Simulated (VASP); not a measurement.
# Sr2HfSnO6 (Fm-3m) in VASP: a series of runs, part 2 of 2

VASP 6.6.1. Earlier steps stand in the parts before.

**3. Single point, PBE (strain +3.0%)**

Contents of INCAR:

```
SYSTEM = Sr2HfSnO6
PREC = Accurate
ENCUT = 520
EDIFF = 1E-6
ISMEAR = -1
SIGMA = 0.02
LREAL = .False.
LASPH = .True.
NELM = 100
ALGO = Normal
ISIF = 2
LWAVE = .False.
LCHARG = .False.
GGA = PE
NBANDS = 51
```

Contents of KPOINTS:

```
regular mesh
0
Gamma
  4 4 4
  0 0 0
```

Contents of POSCAR:

```
Sr2HfSnO6
1.0
    0.0000000000      4.2471930623      4.2471930623
    4.2471930623      0.0000000000      4.2471930623
    4.2471930623      4.2471930623      0.0000000000
Sr Hf Sn O
2 1 1 6
Direct
    0.2500000000      0.2500000000      0.2500000000
    0.7500000000      0.7500000000      0.7500000000
    0.0000000000      0.0000000000      0.0000000000
    0.5000000000      0.5000000000      0.5000000000
    0.7501694578      0.2498305422      0.2498305422
    0.2498305422      0.7501694578      0.7501694578
    0.2498305422      0.7501694578      0.2498305422
    0.7501694578      0.2498305422      0.7501694578
    0.2498305422      0.2498305422      0.7501694578
    0.7501694578      0.7501694578      0.2498305422
```

Potentials or basis: VASP PAW PBE potentials, release 64 (Sr_sv, Hf_pv, Sn_d, O).

On the command line:

```bash
cat potpaw_PBE.64/Sr_sv/POTCAR potpaw_PBE.64/Hf_pv/POTCAR potpaw_PBE.64/Sn_d/POTCAR potpaw_PBE.64/O/POTCAR > POTCAR
mpirun -np 1 vasp_std > vasp.out
```

OUTCAR:

```text
SYSTEM = Sr2HfSnO6
   PREC = Accurate
   ENCUT = 520
   EDIFF = 1E-6
   ISMEAR = -1
   LREAL = .False.
   LASPH = .True.
   NELM = 100
   ISIF = 2
   GGA = PE

 ion  position               nearest neighbor table
   1  0.250  0.250  0.250-   5 3.00   8 3.00  10 3.00   6 3.00   7 3.00  10 3.00   6 3.00   8 3.00
                             9 3.00   5 3.00   7 3.00   9 3.00   4 3.68   3 3.68   3 3.68   3 3.68
   2  0.750  0.750  0.750-   6 3.00   8 3.00  10 3.00   5 3.00   7 3.00  10 3.00   5 3.00   8 3.00
                             9 3.00   6 3.00   7 3.00   9 3.00   3 3.68   4 3.68   4 3.68   4 3.68
   3  0.000  0.000  0.000-   5 2.12   6 2.12   7 2.12   8 2.12   9 2.12  10 2.12   1 3.68   2 3.68
                             2 3.68   2 3.68   2 3.68   1 3.68   1 3.68   1 3.68
   4  0.500  0.500  0.500-   5 2.13   6 2.13   7 2.13   8 2.13   9 2.13  10 2.13   1 3.68   2 3.68
                             1 3.68   1 3.68   1 3.68   2 3.68   2 3.68   2 3.68
   5  0.750  0.250  0.250-   3 2.12   4 2.13   1 3.00   2 3.00   2 3.00   1 3.00
   6  0.250  0.750  0.750-   3 2.12   4 2.13   2 3.00   2 3.00   1 3.00   1 3.00
   7  0.250  0.750  0.250-   3 2.12   4 2.13   1 3.00   2 3.00   2 3.00   1 3.00
   8  0.750  0.250  0.750-   3 2.12   4 2.13   2 3.00   2 3.00   1 3.00   1 3.00
   9  0.250  0.250  0.750-   3 2.12   4 2.13   1 3.00   2 3.00   2 3.00   1 3.00
  10  0.750  0.750  0.250-   3 2.12   4 2.13   2 3.00   2 3.00   1 3.00   1 3.00

  LATTYP: Found a face centered cubic cell.
 ALAT       =     8.4943861246

  Lattice vectors:

 A1 = (   0.0000000000,   4.2471930623,   4.2471930623)
 A2 = (   4.2471930623,   0.0000000000,   4.2471930623)
 A3 = (   4.2471930623,   4.2471930623,   0.0000000000)

Analysis of symmetry for initial positions (statically):
=====================================================================
 Subroutine PRICEL returns:
 Original cell was already a primitive cell.

 Routine SETGRP: Setting up the symmetry group for a
 face centered cubic supercell.

 Subroutine GETGRP returns: Found 48 space group operations
 (whereof 48 operations were pure point group operations)
 out of a pool of 48 trial point group operations.

[... 142 lines left out ...]
   LEPSILON=     F    determine dielectric tensor
   LRPA    =     F    only Hartree local field effects (RPA)
 non-spin polarized calculation
  energy-cutoff  :      520.00
  volume of cell :      153.23
 maximum number of plane-waves:      4156
 NGX is ok and might be reduce to    48
   NGX = 23   NGY = 23   NGZ = 23

 number of electron      80.0000027 magnetization

 Free energy of the ion-electron system (eV)
  ---------------------------------------------------
  ext. energy  EPLUGINS =         0.00000000
  ---------------------------------------------------
  free energy    TOTEN  =       -74.18249530 eV

  energy without entropy =      -74.18249530  energy(sigma->0) =      -74.18249530

 E-fermi :   3.1873     XC(G=0): -10.2521

 val. band max:        2.6865081705   @ k =   0.0000   0.0000   0.0000
 cond. band min:       5.5454332511   @ k =   0.0000   0.0000   0.0000
 fundamental gap:      2.8589250805
 Fermi energy:         3.1873289160

 k-point     1 :       0.0000    0.0000    0.0000
  band No.  band energies     occupation
      1     -30.9672      2.00000
      2     -30.9503      2.00000
      3     -26.6730      2.00000
      4     -26.6730      2.00000
      5     -26.6730      2.00000
      6     -17.5804      2.00000
[... 421 lines left out ...]
     50       9.9362      0.00000
     51      10.1542      0.00000

------------------------ aborting loop because EDIFF is reached ----------------------------------------

  FORCE on cell =-STRESS in cart. coord.  units (eV):
  Direction    XX          YY          ZZ          XY          YZ          ZX
  --------------------------------------------------------------------------------------
  -------------------------------------------------------------------------------------
  Total      -10.7784597    -10.7784597    -10.7784597      0.0000000      0.0000000      0.0000000
  in kB     -112.7019113   -112.7019113   -112.7019113      0.0000000      0.0000000      0.0000000
  external PRESSURE =    -112.7019113 kB  Pullay stress =       0.0000000 kB

 VOLUME and BASIS-vectors are now :
 -----------------------------------------------------------------------------
  energy-cutoff  :      520.00
  volume of cell :      153.23
      direct lattice vectors                 reciprocal lattice vectors
     0.000000000  4.247193062  4.247193062    -0.117724811  0.117724811  0.117724811
     4.247193062  0.000000000  4.247193062     0.117724811 -0.117724811  0.117724811
     4.247193062  4.247193062  0.000000000     0.117724811  0.117724811 -0.117724811

 POSITION                                       TOTAL-FORCE (eV/Angst)
 -----------------------------------------------------------------------------------
      2.12360      2.12360      2.12360        -0.000000     -0.000000      0.000000
      6.37079      6.37079      6.37079         0.000000     -0.000000      0.000000
      0.00000      0.00000      0.00000         0.000000     -0.000000      0.000000
      4.24719      4.24719      4.24719         0.000000     -0.000000      0.000000
      2.12216      4.24719      4.24719        -0.169193     -0.000000      0.000000
      6.37223      4.24719      4.24719         0.169193     -0.000000      0.000000
      4.24719      2.12216      4.24719         0.000000     -0.169193      0.000000
      4.24719      6.37223      4.24719         0.000000      0.169193      0.000000
      4.24719      4.24719      2.12216         0.000000     -0.000000     -0.169193
      4.24719      4.24719      6.37223         0.000000     -0.000000      0.169193
 -----------------------------------------------------------------------------------
    total drift:                               -0.000000     -0.000000     -0.000000

  FREE ENERGIE OF THE ION-ELECTRON SYSTEM (eV)
  ---------------------------------------------------
  free  energy   TOTEN  =       -74.1824952978 eV

  energy  without entropy=      -74.1824952978  energy(sigma->0) =      -74.18249530
```

OSZICAR:

```text
N       E                     dE             d eps       ncg     rms          rms(c)
DAV:   1     0.829719859683E+03    0.82972E+03   -0.39642E+04   832   0.177E+03
DAV:   2     0.266130667244E+02   -0.80311E+03   -0.75623E+03   944   0.495E+02
DAV:   3    -0.803455609663E+02   -0.10696E+03   -0.10515E+03  1036   0.165E+02
DAV:   4    -0.856412959685E+02   -0.52957E+01   -0.52442E+01  1056   0.372E+01
DAV:   5    -0.859674626677E+02   -0.32617E+00   -0.32579E+00  1360   0.777E+00    0.541E+01
DAV:   6    -0.742696466357E+02    0.11698E+02   -0.59059E+01  1069   0.511E+01    0.444E+01
DAV:   7    -0.742433051408E+02    0.26341E-01   -0.47496E+00  1029   0.938E+00    0.307E+01
DAV:   8    -0.742766921301E+02   -0.33387E-01   -0.12564E+00   986   0.601E+00    0.918E+00
DAV:   9    -0.741811697494E+02    0.95522E-01   -0.55623E-01  1096   0.371E+00    0.221E+00
DAV:  10    -0.741830305441E+02   -0.18608E-02   -0.34562E-02  1146   0.787E-01    0.109E+00
DAV:  11    -0.741823317007E+02    0.69884E-03   -0.53278E-03  1144   0.382E-01    0.214E-01
DAV:  12    -0.741824424922E+02   -0.11079E-03   -0.57186E-04  1173   0.117E-01    0.168E-01
DAV:  13    -0.741824995379E+02   -0.57046E-04   -0.18520E-04  1088   0.627E-02    0.323E-02
DAV:  14    -0.741824972327E+02    0.23053E-05   -0.18492E-05  1152   0.246E-02    0.531E-02
DAV:  15    -0.741824956638E+02    0.15689E-05   -0.48721E-06   904   0.115E-02    0.182E-02
DAV:  16    -0.741824952978E+02    0.36595E-06   -0.29359E-06   805   0.756E-03
   1 F= -.74182495E+02 E0= -.74182495E+02  d E =-.981369E-12
```

stdout:

```text
POSCAR found type information on POSCAR SrHfSnO
 POSCAR found :  4 types and      10 ions
 scaLAPACK will be used
 LDA part: xc-table for (Slater+PW92), standard interpolation
 POSCAR, INCAR and KPOINTS ok, starting setup
 FFT: planning ... GRIDC
 FFT: planning ... GRID_SOFT
 FFT: planning ... GRID
 WAVECAR not read
 entering main loop
```

It took 3.5 min on 1 thread of AMD EPYC, shared host; peak memory 0.32 GiB.

Results:

| Property | Result |
| --- | --- |
| Free energy | -74.1825 eV |
| Pressure | -11.3 GPa |
| Largest force | 0.169 eV/Å |
| Band gap on the k mesh | 2.86 eV |

Forces on the atoms (eV/Å):
```
Sr   0.000  0.000  0.000
Sr   0.000  0.000  0.000
Hf   0.000  0.000  0.000
Sn   0.000  0.000  0.000
O   -0.169  0.000  0.000
O    0.169  0.000  0.000
O    0.000 -0.169  0.000
O    0.000  0.169  0.000
O    0.000  0.000 -0.169
O    0.000  0.000  0.169
```

Levels at points of the mesh, in eV from the valence-band top:
```
           k point  band 38  band 39  band 40  band 41  band 42  band 43
(0.00, 0.00, 0.00)     0.00     0.00     0.00     2.86     4.84     4.84
(0.50, 0.00, 0.00)    -0.49    -0.46    -0.46     4.80     4.95     5.09
(0.50, 0.50, 0.00)    -0.89    -0.89    -0.06     3.38     5.28     5.84
```

Caveat: the cell differs from its parent crystal (strain +3.0%); the cell stands under tension; spin-orbit coupling is left out, which moves the levels of the heavy elements.

**4. Relaxation of the atoms, PBE (strain -0.5%)**

Edit INCAR of step 3 so:

```diff
@@ -8,3 +8,3 @@
 LASPH = .True.
-NELM = 100
+NELM = 60
 ALGO = Normal
@@ -14,2 +14,4 @@
 GGA = PE
-NBANDS = 51
+IBRION = 2
+NSW = 80
+EDIFFG = -0.01
```

KPOINTS is that of step 3.

Contents of POSCAR:

```
Sr2HfSnO6
1.0
    0.0000000000      4.1028709680      4.1028709680
    4.1028709680      0.0000000000      4.1028709680
    4.1028709680      4.1028709680      0.0000000000
Sr Hf Sn O
2 1 1 6
Direct
    0.2500000000      0.2500000000      0.2500000000
    0.7500000000      0.7500000000      0.7500000000
    0.0000000000      0.0000000000      0.0000000000
    0.5000000000      0.5000000000      0.5000000000
    0.7494917420      0.2505082580      0.2505082580
    0.2505082580      0.7494917420      0.7494917420
    0.2505082580      0.7494917420      0.2505082580
    0.7494917420      0.2505082580      0.7494917420
    0.2505082580      0.2505082580      0.7494917420
    0.7494917420      0.7494917420      0.2505082580
```

On the command line:

```bash
cat potpaw_PBE.64/Sr_sv/POTCAR potpaw_PBE.64/Hf_pv/POTCAR potpaw_PBE.64/Sn_d/POTCAR potpaw_PBE.64/O/POTCAR > POTCAR
mpirun -np 1 vasp_std > vasp.out
```

Run time: 5.2 min. Hardware: 1 thread of AMD EPYC, shared host; peak memory 0.32 GiB.

It converged, with:

| Item | Value |
| --- | --- |
| Free energy | -74.6530 eV |
| Energy gained by relaxing | 0.2 meV/atom |
| Ionic steps | 3 |
| Pressure after relaxing | 2.3 GPa |
| Band gap on the k mesh | 3.92 eV |

Step by step:
```
step  energy change (eV)  largest force (eV/Å)  pressure (GPa)
   1              0.0000                0.1689            2.24
   2             -0.0002                0.1612            2.36
   3             -0.0021                0.0004            2.29
```

Final structure:
```cif
data_structure
_symmetry_space_group_name_H-M 'P 1'
_symmetry_Int_Tables_number 1
_cell_length_a 5.8023
_cell_length_b 5.8023
_cell_length_c 5.8023
_cell_angle_alpha 60.000
_cell_angle_beta 60.000
_cell_angle_gamma 60.000
_cell_volume 138.13
loop_
_atom_site_label
_atom_site_type_symbol
_atom_site_fract_x
_atom_site_fract_y
_atom_site_fract_z
_atom_site_occupancy
Sr1 Sr 0.25000 0.25000 0.25000 1
Sr2 Sr 0.75000 0.75000 0.75000 1
Hf1 Hf 0.00000 0.00000 0.00000 1
Sn1 Sn 0.50000 0.50000 0.50000 1
O1 O 0.75000 0.25000 0.25000 1
O2 O 0.25000 0.75000 0.75000 1
O3 O 0.25000 0.75000 0.25000 1
O4 O 0.75000 0.25000 0.75000 1
O5 O 0.25000 0.25000 0.75000 1
O6 O 0.75000 0.75000 0.25000 1
```

Levels at points of the mesh, in eV from the valence-band top:
```csv
k point,band 37,band 38,band 39,band 40,band 41,band 42,band 43,band 44
"(0.00, 0.00, 0.00)",-0.69,0.00,0.00,0.00,3.92,5.12,5.12,5.20
"(0.50, 0.00, 0.00)",-0.54,-0.53,-0.43,-0.43,5.52,5.52,5.53,5.95
"(0.50, 0.50, 0.00)",-1.39,-0.98,-0.98,-0.07,4.54,5.79,6.51,6.51
```

Caveat: the cell differs from its parent crystal (strain -0.5%); spin-orbit coupling is left out, which moves the levels of the heavy elements.

**5. The runs side by side**

```tsv
task	cell	gap on the mesh (eV)	pressure (GPa)	largest force (eV/Å)
single point	a = 5.802 Å, angles 60.0°, 10 atoms, atomic positions A	3.95	2.2	0.20
single point	a = 6.006 Å, angles 60.0°, 10 atoms, atomic positions B	2.86	-11.3	0.17
relaxation of the atoms	atoms relaxed from a = 5.802 Å, angles 60.0°, 10 atoms, atomic positions C	3.92	2.3	-
```

Alike in all rows: level PBE; potentials or basis VASP PAW PBE potentials, release 64 (Sr_sv, Hf_pv, Sn_d, O); no spin polarisation; k mesh 4 × 4 × 4; cutoff (eV) 520; smearing fermi-dirac 0.02 eV.

Caveats: spin-orbit coupling is left out, which moves the levels of the heavy elements; the cell stands under tension (at least some runs).

Total energies depend on the potentials used, so only differences within one code and one set of settings carry meaning.
